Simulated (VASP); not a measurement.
# LiBH4 (Ama2) in VASP: single point with PBE

Aim: the single point of LiBH4 with PBE.

Program: VASP 6.6.1. These are calculated values, not measurements. Logs are shortened: lines on timing, memory, paths and dates and some standing lists are left out, and cuts for length are marked.

## 1. Starting point

It takes space group Ama2 (No. 40, orthorhombic). The conventional cell has a = 6.449 Å, b = 5.307 Å, c = 5.292 Å, α = 90.00°, β = 90.00°, γ = 90.00°. Around Li (site symmetry 2) lie 8 H at 1.99 to 2.17 Å. Around B (site symmetry m) lie 4 H at 1.21 to 1.22 Å. H (site symmetry m) is surrounded by 1 B at 1.21 Å. Around H (site symmetry 1) lie 1 B at 1.22 Å. H (site symmetry m) is surrounded by 1 B at 1.21 Å.

## 2. Single point, PBE

The input, INCAR:

```
PREC = Accurate ; ENCUT = 520
EDIFF = 1E-6 ; ISMEAR = -1
SIGMA = 0.02 ; LREAL = F
LASPH = T ; NELM = 100
ALGO = Normal ; ISIF = 2
LWAVE = F ; LCHARG = T
GGA = PE ; LELF = T
LVHAR = T ; NBANDS = 22
```

The input, KPOINTS:

```
regular mesh
0
Gamma
  5 7 7
```

The input, POSCAR:

```
LiBH4
1.0
    6.4494000000      0.0000000000      0.0000000000
    0.0000000000      2.6535000000      2.6459500000
    0.0000000000     -2.6535000000      2.6459500000
Li B H
2 2 8
Direct
    0.0000000000     -0.0016577509     -0.0016577509
    0.5000000000     -0.0016577509     -0.0016577509
    0.2500000000      0.4844267798      0.0174256260
    0.7500000000      0.0174256260      0.4844267798
    0.2500000000      0.7537713694      0.1955867735
    0.7500000000      0.1955867735      0.7537713694
    0.0966116559      0.4714515064      0.8255564790
    0.9033883441      0.8255564790      0.4714515064
    0.4033883441      0.4714515064      0.8255564790
    0.5966116559      0.8255564790      0.4714515064
    0.2500000000      0.2507637370      0.2397252452
    0.7500000000      0.2397252452      0.2507637370
```

Potentials or basis: VASP PAW PBE potentials, release 64 (Li_sv, B, H).

Command:

```bash
$ cat potpaw_PBE.64/Li_sv/POTCAR potpaw_PBE.64/B/POTCAR potpaw_PBE.64/H/POTCAR > POTCAR
$ mpirun -np 1 vasp_std > vasp.out
```

OUTCAR:

```text
PREC = Accurate
   ENCUT = 520
   EDIFF = 1E-6
   ISMEAR = -1
   LREAL = F
   LASPH = T
   NELM = 100
   ISIF = 2
   GGA = PE

 ion  position               nearest neighbor table
   1  0.000  0.998  0.998-
   2  0.500  0.998  0.998-
   3  0.250  0.484  0.017-   5 1.21  11 1.21   9 1.22   7 1.22
   4  0.750  0.017  0.484-   6 1.21  12 1.21  10 1.22   8 1.22
   5  0.250  0.754  0.196-   3 1.21
   6  0.750  0.196  0.754-   4 1.21
   7  0.097  0.471  0.826-   3 1.22
   8  0.903  0.826  0.471-   4 1.22
   9  0.403  0.471  0.826-   3 1.22
  10  0.597  0.826  0.471-   4 1.22
  11  0.250  0.251  0.240-   3 1.21
  12  0.750  0.240  0.251-   4 1.21

  LATTYP: Found a base centered orthorhombic cell.
 ALAT       =     5.2919000000
 B/A-ratio  =     1.0028534175
 C/A-ratio  =     1.2187305127

  Lattice vectors:

 A1 = (   0.0000000000,   2.6535000000,   2.6459500000)
 A2 = (   0.0000000000,  -2.6535000000,   2.6459500000)
 A3 = (   6.4494000000,   0.0000000000,   0.0000000000)

Analysis of symmetry for initial positions (statically):
=====================================================================
 Subroutine PRICEL returns:
 Original cell was already a primitive cell.

 Routine SETGRP: Setting up the symmetry group for a
 base centered orthorhombic supercell.

 Subroutine GETGRP returns: Found  4 space group operations
 (whereof  2 operations were pure point group operations)
 out of a pool of  8 trial point group operations.

The static configuration has the point symmetry C_2 .
 The point group associated with its full space group is C_2v.

Analysis of symmetry for dynamics (positions and initial velocities):
=====================================================================
 Subroutine PRICEL returns:
 Original cell was already a primitive cell.

 Routine SETGRP: Setting up the symmetry group for a
 base centered orthorhombic supercell.

 Subroutine GETGRP returns: Found  4 space group operations
 (whereof  2 operations were pure point group operations)
 out of a pool of  8 trial point group operations.

The dynamic configuration has the point symmetry C_2 .
 The point group associated with its full space group is C_2v.
[... 124 lines left out ...]
   NFREE  =      0    steps in history (QN), initial steepest desc. (CG)
   ISIF   =      2    stress and relaxation
   ISYM   =      2    0-nonsym 1-usesym 2-fastsym
   POTIM  = 0.5000    time-step for ionic-motion
   TEBEG  =    0.0;   TEEND  =   0.0 temperature during run
   PSTRESS=    0.0 pullay stress
   NELECT =      20.0000    total number of electrons
   NUPDOWN=      -1.0000    fix difference up-down
   EMIN   =  10.00;   EMAX   =-10.00  energy-range for DOS
   EFERMI =   0.00;   METHOD = LEGACY
   ISMEAR =    -1;   SIGMA  =   0.02  broadening in eV -4-tet -1-fermi 0-gaus
   EFERMI_NEDOS =   21; number of points for ismear=-14 and -15
   IALGO  =     38    algorithm
   IMIX   =      4    mixing-type and parameters
     AMIX     =   0.40;   BMIX     =  1.00
     AMIX_MAG =   1.60;   BMIX_MAG =  1.00
  volume/ion in A,a.u.               =       7.55        50.93
  Fermi-wavevector in a.u.,A,eV,Ry     =   0.989543  1.869966 13.322771  0.979196
  Thomas-Fermi vector in A             =   2.121150
   LORBIT       =      0    0 simple, 1 ext, 2 COOP (PROOUT), +10 PAW based schemes
   GGA     = PE    functional components
   LHFCALC =     F    Hartree Fock is set to
   AEXX    =    0.0000 exact exchange contribution
   IVDW    =     0    specifies the selected vdW correction
   LEPSILON=     F    determine dielectric tensor
   LRPA    =     F    only Hartree local field effects (RPA)
 non-spin polarized calculation
  energy-cutoff  :      520.00
  volume of cell :       90.56
 maximum number of plane-waves:      2458
 NGX is ok and might be reduce to    48
   NGX = 23   NGY = 13   NGZ = 13

 number of electron      19.9999983 magnetization

 Free energy of the ion-electron system (eV)
  ---------------------------------------------------
  ext. energy  EPLUGINS =         0.00000000
  ---------------------------------------------------
  free energy    TOTEN  =       -47.96095956 eV

  energy without entropy =      -47.96095956  energy(sigma->0) =      -47.96095956

 E-fermi :  -1.7220     XC(G=0):  -8.0383

 val. band max:       -2.1909653043   @ k =   0.0000   0.4286   0.0000
 cond. band min:       2.8592126625   @ k =   0.0000  -0.4286   0.4286
 fundamental gap:      5.0501779667
 Fermi energy:        -1.7220217199

 k-point     1 :       0.0000    0.0000    0.0000
  band No.  band energies     occupation
      1     -45.7481      2.00000
      2     -45.7443      2.00000
      3     -10.0110      2.00000
      4      -9.0188      2.00000
      5      -5.0659      2.00000
      6      -3.5699      2.00000
[... 589 lines left out ...]
     21      11.1417      0.00000
     22      11.6875      0.00000

 [... further k-points ...]

------------------------ aborting loop because EDIFF is reached ----------------------------------------

  FORCE on cell =-STRESS in cart. coord.  units (eV):
  Direction    XX          YY          ZZ          XY          YZ          ZX
  --------------------------------------------------------------------------------------
  -------------------------------------------------------------------------------------
  Total        0.0612794      2.3784034      2.3232198      0.0000000      0.0000000      0.0000000
  in kB        1.0841150     42.0771265     41.1008541      0.0000000      0.0000000      0.0000000
  external PRESSURE =      28.0873652 kB  Pullay stress =       0.0000000 kB

 VOLUME and BASIS-vectors are now :
 -----------------------------------------------------------------------------
  energy-cutoff  :      520.00
  volume of cell :       90.56
      direct lattice vectors                 reciprocal lattice vectors
     6.449400000  0.000000000  0.000000000     0.155053183  0.000000000  0.000000000
     0.000000000  2.653500000  2.645950000     0.000000000  0.188430375  0.188968046
     0.000000000 -2.653500000  2.645950000     0.000000000 -0.188430375  0.188968046

 POSITION                                       TOTAL-FORCE (eV/Angst)
 -----------------------------------------------------------------------------------
      0.00000      0.00000      5.28313        -0.000000     -0.000000     -0.003112
      3.22470      0.00000      5.28313        -0.000000     -0.000000     -0.003112
      1.61235      1.23919      1.32788        -0.000000      0.002251     -0.000897
      4.83705     -1.23919      1.32788        -0.000000     -0.002251     -0.000897
      1.61235      1.48114      2.51195        -0.000000      0.004020      0.014596
      4.83705     -1.48114      2.51195         0.000000     -0.004020      0.014596
      0.62309     -0.93962      3.43182        -0.008547      0.004598     -0.004700
      5.82631      0.93962      3.43182         0.008547     -0.004598     -0.004700
      2.60161     -0.93962      3.43182         0.008547      0.004598     -0.004700
      3.84779      0.93962      3.43182        -0.008547     -0.004598     -0.004700
      1.61235      0.02929      1.29781        -0.000000     -0.014053     -0.001188
      4.83705     -0.02929      1.29781         0.000000      0.014053     -0.001188
 -----------------------------------------------------------------------------------
    total drift:                                0.000000     -0.000004     -0.000257

  FREE ENERGIE OF THE ION-ELECTRON SYSTEM (eV)
  ---------------------------------------------------
  free  energy   TOTEN  =       -47.9609595561 eV

  energy  without entropy=      -47.9609595561  energy(sigma->0) =      -47.96095956
```

OSZICAR:

```text
N       E                     dE             d eps       ncg     rms          rms(c)
DAV:   1     0.432002568210E+02    0.43200E+02   -0.76337E+03  2112   0.834E+02
DAV:   2    -0.450987077709E+02   -0.88299E+02   -0.85035E+02  2418   0.183E+02
DAV:   3    -0.529045905907E+02   -0.78059E+01   -0.77490E+01  3800   0.399E+01
DAV:   4    -0.530479883977E+02   -0.14340E+00   -0.14316E+00  2904   0.644E+00
DAV:   5    -0.530514538842E+02   -0.34655E-02   -0.34653E-02  3004   0.952E-01    0.108E+01
DAV:   6    -0.488290262666E+02    0.42224E+01   -0.36810E+00  2490   0.865E+00    0.557E+00
DAV:   7    -0.479719932157E+02    0.85703E+00   -0.19613E+00  2862   0.597E+00    0.187E+00
DAV:   8    -0.479553350020E+02    0.16658E-01   -0.24638E-01  2868   0.248E+00    0.293E-01
DAV:   9    -0.479592505516E+02   -0.39155E-02   -0.19646E-02  2746   0.685E-01    0.182E-01
DAV:  10    -0.479608289875E+02   -0.15784E-02   -0.31866E-03  2506   0.281E-01    0.411E-02
DAV:  11    -0.479609456883E+02   -0.11670E-03   -0.33939E-04  2796   0.101E-01    0.203E-02
DAV:  12    -0.479609560999E+02   -0.10412E-04   -0.35520E-05  2570   0.332E-02    0.476E-03
DAV:  13    -0.479609587434E+02   -0.26435E-05   -0.49212E-06  2680   0.120E-02    0.231E-03
DAV:  14    -0.479609595561E+02   -0.81268E-06   -0.84080E-07  2250   0.556E-03
   1 F= -.47960960E+02 E0= -.47960960E+02  d E =-.258445E-11
```

It took 66 s on 1 thread of Intel Xeon Platinum 8259CL at 2.50GHz (Skylake/Cascade Lake), shared host; peak memory 0.22 GiB.

What came out:

- Free energy: -47.9610 eV
- Largest force: 0.015 eV/Å
- Band gap on the k mesh: 5.05 eV, indirect (least direct gap 6.31 eV)

Forces on the atoms (eV/Å):
```
Li   0.000  0.000 -0.003
Li   0.000  0.000 -0.003
B    0.000  0.002 -0.001
B    0.000 -0.002 -0.001
H    0.000  0.004  0.015
H    0.000 -0.004  0.015
H   -0.009  0.005 -0.005
H    0.009 -0.005 -0.005
H    0.009  0.005 -0.005
H   -0.009 -0.005 -0.005
H    0.000 -0.014 -0.001
H    0.000  0.014 -0.001
```

Levels at points of the mesh, in eV from the valence-band top:
```csv
k point,band 6,band 7,band 8,band 9,band 10,band 11,band 12,band 13,band 14,band 15
"(0.00, 0.00, 0.00)",-1.38,-1.07,-0.59,-0.23,-0.12,6.43,7.43,8.60,8.65,9.15
```

Caveat: the cutoff is under 1.25 times the usual one of these potentials, so pressure, stress and relaxed cells hold a basis-set (Pulay) error; an odd mesh through Γ misses points on the zone boundary, where band edges often lie.
